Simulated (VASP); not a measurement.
# Sr2MgAl3: Sr into a neighbouring Sr vacancy, part 3 of 5

Wanted: the minimum-energy path in Sr2MgAl3 for this move: Sr into a neighbouring Sr vacancy. The start is a cell from a database of measured crystal structures.

VASP 6.6.1; PBEsol; plane waves and PAW (Sr_sv, Al, Mg).

So far. Step 2 (Relax the host): An edge changed by 7 % against the database cell. In a metal the coarse mesh may share the blame. Step 3 (Relax the host again, on a new basis): The start already met the threshold, so nothing moved.

## (4) Relax the start

System of this step: Sr7Mg4Al12. The cell holds 23 atoms: 7 Sr, 12 Al and 4 Mg. Cell: a = 5.954 Å, b = 5.954 Å, c = 18.920 Å, α = 90.0°, β = 90.0°, γ = 120.0°. It derives from Sr2MgAl3. The structure's axis is c. Nearest the centre at fractional (0.667, 0.333, 0.375): Sr4 at 1.70 Å, Al12 at 2.94 Å, Al8 at 2.95 Å, Al16 at 2.98 Å, Mg23 at 4.14 Å, Mg20 at 4.16 Å, Sr2 at 4.56 Å, Sr7 at 4.56 Å.

A path needs two true minima; the start is relaxed with symmetry off.

INCAR reads:

```
SYSTEM = Sr7Mg4Al12
PREC = Normal
ENCUT = 280
EDIFF = 1E-05
NELM = 120
ISMEAR = 1
SIGMA = 0.15
LREAL = Auto
ALGO = Fast
GGA = PS
NBANDS = 80
LORBIT = 11
LWAVE = .FALSE.
LCHARG = .FALSE.
NCORE = 3
LASPH = .TRUE.
IBRION = 2
NSW = 60
ISIF = 2
EDIFFG = -0.05
POTIM = 0.4
MAXMIX = 40
ISYM = 0
```

POSCAR reads:

```
Sr7Mg4Al12
1.0
    5.9542640549      0.0000000000      0.0000000000
   -2.9771320275      5.1565439324      0.0000000000
    0.0000000000      0.0000000000     18.9200852618
Sr Al Mg
7 12 4
Direct
    0.6694208128      0.3365200341      0.9658409611
    0.3307118514      0.6701781499      0.2159635160
    0.3326566937      0.6689205721      0.7158770447
    0.6677097581      0.3334435709      0.2850862547
    0.6638770350      0.3327014762      0.7839986990
    0.3354218526      0.6668207315      0.0341991871
    0.3302081831      0.6656691294      0.5345169435
    0.6544307581      0.8314425802      0.3760641858
    0.6400769775      0.8190968033      0.8748152523
    0.8254196705      0.1744051613      0.1252297262
    0.8313806316      0.1692634859      0.6246008422
    0.1816922150      0.3496613463      0.3757009095
    0.1686539327      0.3407608959      0.8751770232
    0.3451390535      0.1688161658      0.1242777763
    0.3450789342      0.1699122504      0.6248961210
    0.1739662660      0.8265614909      0.3744648104
    0.1772991206      0.8298799178      0.8753391616
    0.8250939643      0.6556846967      0.1244699389
    0.8272980132      0.6486899354      0.6259666629
   -0.0024890699     -0.0048433560      0.2496681839
    0.0007107459      0.0010580394      0.7489617508
   -0.0033325457      0.0007741019     -0.0004933906
    0.0022639722      0.0029458472      0.4982571037
```

KPOINTS reads:

```
Automatic mesh
0
Gamma
4 4 1
0 0 0
```

Potentials, in the order of the species: Sr_sv, Al and Mg (PBE family, release 64).

Launch:

```bash
$ mpirun -np 3 vasp_std
```

Log:

```text
[banner, memory and clock lines left out]
running    3 mpi-ranks, on    1 nodes
 distrk:  each k-point on    3 cores,    1 groups
 distr:  one band on    3 cores,    1 groups

 POSCAR found type information on POSCAR SrAlMg
 POSCAR found :  3 types and      23 ions
 [... a notice as in an earlier step ...]

 LDA part: xc-table for (Slater+PW92), standard interpolation
 POSCAR, INCAR and KPOINTS ok, starting setup
 FFT: planning ... GRIDC
 FFT: planning ... GRID_SOFT
 FFT: planning ... GRID
 WAVECAR not read
 entering main loop
       N       E                     dE             d eps       ncg     rms          rms(c)
DAV:   1     0.426317181787E+03    0.42632E+03   -0.33906E+04  1672   0.744E+02
DAV:   2    -0.268859255286E+02   -0.45320E+03   -0.43572E+03  1848   0.203E+02
DAV:   3    -0.690079311383E+02   -0.42122E+02   -0.41522E+02  2176   0.451E+01
DAV:   4    -0.729257044643E+02   -0.39178E+01   -0.38994E+01  2712   0.127E+01
DAV:   5    -0.730729938766E+02   -0.14729E+00   -0.14725E+00  2184   0.217E+00    0.537E+01
RMM:   6    -0.748551034681E+02   -0.17821E+01   -0.42784E+00  1762   0.289E+00    0.304E+01
RMM:   7    -0.101090031108E+03   -0.26235E+02   -0.26717E+01  2085   0.588E+00    0.428E+01
RMM:   8    -0.726901247580E+02    0.28400E+02   -0.57253E+00  1854   0.368E+00    0.699E+00
RMM:   9    -0.716067345771E+02    0.10834E+01   -0.14098E+00  2018   0.186E+00    0.282E+00
RMM:  10    -0.714941878196E+02    0.11255E+00   -0.31234E-01  2230   0.856E-01    0.158E+00
RMM:  11    -0.714501112854E+02    0.44077E-01   -0.96792E-02  1970   0.492E-01    0.109E+00
RMM:  12    -0.714430518405E+02    0.70594E-02   -0.45501E-02  2228   0.351E-01    0.776E-01
RMM:  13    -0.714433220272E+02   -0.27019E-03   -0.15098E-02  2375   0.206E-01    0.566E-01
RMM:  14    -0.714424334514E+02    0.88858E-03   -0.81260E-03  2288   0.144E-01    0.268E-01
RMM:  15    -0.714413191560E+02    0.11143E-02   -0.27194E-03  2394   0.947E-02    0.789E-02
RMM:  16    -0.714414259533E+02   -0.10680E-03   -0.11946E-03  2383   0.610E-02    0.555E-02
RMM:  17    -0.714414551371E+02   -0.29184E-04   -0.53894E-04  2294   0.401E-02    0.292E-02
RMM:  18    -0.714414793495E+02   -0.24212E-04   -0.26318E-04  2112   0.290E-02    0.978E-03
RMM:  19    -0.714414942398E+02   -0.14890E-04   -0.16176E-04  1955   0.212E-02    0.658E-03
RMM:  20    -0.714415014990E+02   -0.72593E-05   -0.74896E-05  1597   0.155E-02
   1 F= -.71441501E+02 E0= -.71428491E+02  d E =-.714415E+02
 curvature:   0.00 expect dE= 0.000E+00 dE for cont linesearch  0.000E+00
 trial: gam= 0.00000 g(F)=  0.345E-01 g(S)=  0.000E+00 ort = 0.000E+00 (trialstep = 0.100E+01)
 search vector abs. value=  0.345E-01
 bond charge predicted
       N       E                     dE             d eps       ncg     rms          rms(c)
DAV:   1    -0.714689098166E+02   -0.27416E-01   -0.19439E+00  1904   0.377E+00    0.543E-01
RMM:   2    -0.714736282257E+02   -0.47184E-02   -0.66356E-02  1891   0.727E-01    0.351E-01
RMM:   3    -0.714731623974E+02    0.46583E-03   -0.86270E-03  2509   0.248E-01    0.132E-01
RMM:   4    -0.714732769160E+02   -0.11452E-03   -0.23226E-03  2618   0.109E-01    0.803E-02
RMM:   5    -0.714733557611E+02   -0.78845E-04   -0.91618E-04  2513   0.640E-02    0.443E-02
RMM:   6    -0.714734098538E+02   -0.54093E-04   -0.46253E-04  2393   0.437E-02    0.176E-02
RMM:   7    -0.714734351466E+02   -0.25293E-04   -0.23433E-04  2228   0.313E-02    0.148E-02
RMM:   8    -0.714734508346E+02   -0.15688E-04   -0.11863E-04  1868   0.234E-02    0.915E-03
RMM:   9    -0.714734592347E+02   -0.84001E-05   -0.75933E-05  1751   0.190E-02
   2 F= -.71473459E+02 E0= -.71460427E+02  d E =-.319577E-01
[...]
WARNING in EDDRMM: call to ZHEGV failed, returncode =   6  3     55
[... from here on, the cycles between the ionic steps are left out ...]
   3 F= -.71538233E+02 E0= -.71525268E+02  d E =-.967316E-01
[...]
WARNING in EDDRMM: call to ZHEGV failed, returncode =   6  3     33
   4 F= -.71532064E+02 E0= -.71519636E+02  d E =-.905624E-01
[...]
WARNING in EDDRMM: call to ZHEGV failed, returncode =   6  3     52
[...]
WARNING in EDDRMM: call to ZHEGV failed, returncode =   6  3     33
   5 F= -.71557572E+02 E0= -.71544798E+02  d E =-.116071E+00
[...]
WARNING in EDDRMM: call to ZHEGV failed, returncode =   8  4     40
[...]
WARNING in EDDRMM: call to ZHEGV failed, returncode =   6  3     29
   6 F= -.71572365E+02 E0= -.71558846E+02  d E =-.147926E-01
[...]
WARNING in EDDRMM: call to ZHEGV failed, returncode =   6  3     39
   7 F= -.71585538E+02 E0= -.71570409E+02  d E =-.279661E-01
[...]
WARNING in EDDRMM: call to ZHEGV failed, returncode =   6  3     32
   8 F= -.71586029E+02 E0= -.71571077E+02  d E =-.284574E-01
   9 F= -.71585987E+02 E0= -.71571144E+02  d E =-.284152E-01
 curvature:  -7.10 expect dE=-0.796E-02 dE for cont linesearch -0.299E-04
 trial: gam= 0.10573 g(F)=  0.112E-02 g(S)=  0.000E+00 ort = 0.205E-03 (trialstep = 0.310E+01)
 search vector abs. value=  0.128E-02
 bond charge predicted
       N       E                     dE             d eps       ncg     rms          rms(c)
DAV:   1    -0.715882098775E+02   -0.22279E-02   -0.37780E-01  1648   0.177E+00    0.307E-01
RMM:   2    -0.715889519639E+02   -0.74209E-03   -0.12260E-02  1904   0.338E-01    0.198E-01
RMM:   3    -0.715890185726E+02   -0.66609E-04   -0.18285E-03  2496   0.122E-01    0.218E-01
WARNING in EDDRMM: call to ZHEGV failed, returncode =   8  4     29
RMM:   4    -0.715890213919E+02   -0.28193E-05   -0.50423E-04  2564   0.575E-02    0.284E-01
WARNING in EDDRMM: call to ZHEGV failed, returncode =   6  3     36
RMM:   5    -0.715890939117E+02   -0.72520E-04   -0.18573E-04  2246   0.338E-02    0.326E-01
RMM:   6    -0.715891106602E+02   -0.16749E-04   -0.72380E-05  1879   0.217E-02    0.328E-01
WARNING in EDDRMM: call to ZHEGV failed, returncode =   6  3     40
RMM:   7    -0.715891315022E+02   -0.20842E-04   -0.57676E-05  1917   0.180E-02    0.339E-01
RMM:   8    -0.715891575444E+02   -0.26042E-04   -0.28477E-05  1575   0.148E-02    0.360E-01
RMM:   9    -0.715891423256E+02    0.15219E-04   -0.40814E-05  1715   0.165E-02    0.306E-01
RMM:  10    -0.715891170421E+02    0.25283E-04   -0.47276E-05  1749   0.193E-02    0.224E-01
RMM:  11    -0.715891098714E+02    0.71707E-05   -0.29094E-05  1368   0.156E-02
  10 F= -.71589110E+02 E0= -.71574290E+02  d E =-.312268E-02
 trial-energy change:   -0.003123  1 .order   -0.003018   -0.003537   -0.002499
 step:   6.4088(harm= 10.5517)  dis= 0.01775  next Energy=   -71.590574 (dE=-0.459E-02)
 reached required accuracy - stopping structural energy minimisation
```

It took 2.8 min on 3 MPI ranks of Intel Xeon 6975P-C (Granite Rapids), shared host; peak memory 0.49 GiB; 8.3 min of CPU time.

From OUTCAR (step 4):

```text
 Found     10 irreducible k-points:

   k-points           NKPTS =     10   k-points in BZ     NKDIM =     10   number of bands    NBANDS=     80

   dimension x,y,z NGX =    24 NGY =   24 NGZ =   80
   dimension x,y,z NGXF=    48 NGYF=   48 NGZF=  160

   ENCUT  =  280.0 eV  20.58 Ry    4.54 a.u.   8.12  8.12 25.81*2*pi/ulx,y,z

   NELECT =     114.0000    total number of electrons

 E-fermi :   3.7173

 k-point     1 :       0.0000    0.0000    0.0000
  band No.  band energies     occupation
    ...
     54       2.6559      2.00000
     55       2.9400      2.00000
     56       2.9422      2.00000
     57       3.2129      2.00002
     58       3.2152      2.00002
     59       3.9768     -0.03451
     60       3.9799     -0.03277
     61       4.0234     -0.01397
     62       4.0260     -0.01318
     63       4.0676     -0.00468
    ...

 k-point     2 :       0.2500    0.0000    0.0000
  band No.  band energies     occupation
    ...
     55       3.3136      2.00095
     56       3.3549      2.00335
     57       3.6497      1.68326
     58       3.6792      1.41422
     59       3.6843      1.36188
     60       3.7991      0.21154
     61       4.1477     -0.00038
     62       4.1496     -0.00035
     63       4.3420     -0.00000
     64       4.4087     -0.00000
    ...

  Total       -0.1085284     -0.1610185     -1.7934171      0.0068701     -0.0390395     -0.0057023
  in kB       -0.2993256     -0.4440957     -4.9463174      0.0189479     -0.1076725     -0.0157271
  external PRESSURE =      -1.8965796 kB  Pullay stress =       0.0000000 kB

  energy-cutoff  :      280.00
  volume of cell :      580.91
      direct lattice vectors                 reciprocal lattice vectors
     5.954264055  0.000000000  0.000000000     0.167946868  0.096964170  0.000000000
    -2.977132028  5.156543932  0.000000000     0.000000000  0.193928339  0.000000000
     0.000000000  0.000000000 18.920085262     0.000000000  0.000000000  0.052853884

 POSITION                                       TOTAL-FORCE (eV/Angst)
 -----------------------------------------------------------------------------------
      2.96660      1.71282     18.27978         0.011827      0.010539      0.027430
      0.00022      3.43943      4.08474        -0.009286      0.006283      0.018227
     -0.00131      3.42866     13.47603        -0.001432      0.010636     -0.023826
      2.98098      1.72476      5.63995        -0.006994     -0.005297      0.048080
      2.97372      1.71111     14.83875        -0.004005      0.003066     -0.005373
     -0.00943      3.43698      0.65644         0.012689     -0.006985      0.018986
      0.00651      3.43411      9.97019        -0.012217     -0.003829      0.002328
      1.43417      4.26891      7.06075        -0.008917     -0.003370      0.012625
      1.42990      4.26459     16.55909         0.002688     -0.008972     -0.016765
      4.40604      0.88816      2.37873         0.005009      0.009345      0.028926
      4.40958      0.88550     11.81672         0.004190      0.001496     -0.043947
      0.00475      1.78676      7.06228        -0.002350      0.004961      0.007321
     -0.00598      1.78219     16.55753        -0.000806     -0.021900     -0.012744
      1.53671      0.89203      2.38119         0.006737     -0.004387      0.016564
      1.54654      0.88582     11.81611        -0.003471     -0.000908     -0.037924
     -1.42830      4.27209      7.06543         0.008352     -0.009756     -0.004353
     -1.44245      4.25886     16.55683         0.003401      0.008615     -0.009950
      2.97408      3.37407      2.38188        -0.005442      0.000564      0.019541
      2.97786      3.36865     11.81103         0.002946     -0.004339     -0.023882
     -0.00073      0.00498      4.72149         0.003628     -0.008753     -0.005418
      2.97476      5.14755     14.20598         0.001220      0.010727     -0.004554
      2.97071      5.15299      0.00377        -0.002369      0.004248      0.019779
     -2.97225      5.15237      9.41831        -0.005400      0.008017     -0.031069
 -----------------------------------------------------------------------------------
    total drift:                               -0.002492      0.007605      0.016079

  FREE ENERGIE OF THE ION-ELECTRON SYSTEM (eV)
  ---------------------------------------------------
  free  energy   TOTEN  =       -71.5891098714 eV

  energy  without entropy=      -71.5446500088  energy(sigma->0) =      -71.57428992

 total charge
# of ion       s       p       d       tot
------------------------------------------
    1        2.035   5.719   0.272   8.025
    2        2.033   5.720   0.273   8.025
    3        2.032   5.719   0.275   8.026
    4        2.031   5.723   0.260   8.014
    5        2.035   5.718   0.270   8.022
    6        2.033   5.720   0.275   8.028
    7        2.030   5.716   0.235   7.981
    8        0.458   0.328   0.000   0.786
    9        0.444   0.340   0.000   0.784
   10        0.444   0.338   0.000   0.782
   11        0.450   0.327   0.000   0.776
   12        0.458   0.328   0.000   0.786
   13        0.444   0.340   0.000   0.784
   14        0.444   0.338   0.000   0.782
   15        0.450   0.327   0.000   0.776
   16        0.458   0.328   0.000   0.785
   17        0.444   0.341   0.000   0.784
   18        0.444   0.338   0.000   0.782
   19        0.449   0.327   0.000   0.776
   20        0.197   0.159   0.015   0.370
   21        0.201   0.156   0.014   0.370
   22        0.200   0.156   0.014   0.370
   23        0.202   0.138   0.011   0.351
--------------------------------------------------
tot         20.414  44.641   1.914  66.969

[... 1 part as in an earlier step ...]

[... 7 further parts left out ...]
```

The steps of the relaxation:

```csv
step,energy less that of the first step (eV),largest force (eV/Å)
1,0.0000,0.5762
2,-0.0320,0.5250
3,-0.0967,0.3416
4,-0.0906,0.3769
5,-0.1161,0.1760
6,-0.1309,0.1472
7,-0.1440,0.0753
8,-0.1445,0.0693
9,-0.1445,0.0657
10,-0.1476,0.0489
```

The atoms that moved most (Å):

```csv
atom,dx,dy,dz,length
Sr4,-0.002,0.005,0.246,0.246
Sr7,0.022,0.002,-0.143,0.145
Sr3,0.009,-0.021,-0.068,0.072
Al9,0.057,0.041,0.008,0.071
Al12,-0.036,-0.016,-0.046,0.061
Al8,0.013,-0.018,-0.054,0.059
Al19,-0.017,0.024,-0.032,0.043
Al14,-0.016,0.022,0.030,0.040
```

Final coordinates:

```xyz
23
Lattice="5.9543 0.0000 0.0000 -2.9771 5.1565 0.0000 0.0000 0.0000 18.9201" Properties=species:S:1:pos:R:3 pbc="T T T"
Sr    2.9666    1.7128   18.2798
Sr    0.0002    3.4394    4.0847
Sr   -0.0013    3.4287   13.4760
Sr    2.9810    1.7248    5.6400
Sr    2.9737    1.7111   14.8388
Sr   -0.0094    3.4370    0.6564
Sr    0.0065    3.4341    9.9702
Al    1.4342    4.2689    7.0608
Al    1.4299    4.2646   16.5591
Al    4.4060    0.8882    2.3787
Al    4.4096    0.8855   11.8167
Al    0.0047    1.7868    7.0623
Al   -0.0060    1.7822   16.5575
Al    1.5367    0.8920    2.3812
Al    1.5465    0.8858   11.8161
Al   -1.4283    4.2721    7.0654
Al   -1.4424    4.2589   16.5568
Al    2.9741    3.3741    2.3819
Al    2.9779    3.3687   11.8110
Mg   -0.0007    0.0050    4.7215
Mg   -0.0024   -0.0090   14.2060
Mg   -0.0064   -0.0036    0.0038
Mg    0.0049   -0.0042    9.4183
```

Numbers from this step:

- electronic cycles: 114
- electrons: 114
- free energy (TOTEN): -71.5891 eV
- energy at zero smearing: -71.5743 eV
- Fermi energy: 3.717 eV

The run ended after 10 ionic steps, 0.148 eV below its first step, once the forces on the free atoms met EDIFFG = -0.05.

(Part 3 of 5 ends here.)

[Lines on the potential files, build, host, timing and source positions are cut from VASP's logs without a mark.]

[Logs are printed without paths, hosts, clocks, repeated set-up lines and the standing remarks that a program may print on its own settings, such as how far it seeks lower states.]

[Hosts, paths, dates, database ids (printed as entryN), source tags and the programs' standing remarks are cut or masked in the printed files.]

[Runs that stopped without an error message from VASP are left out.]
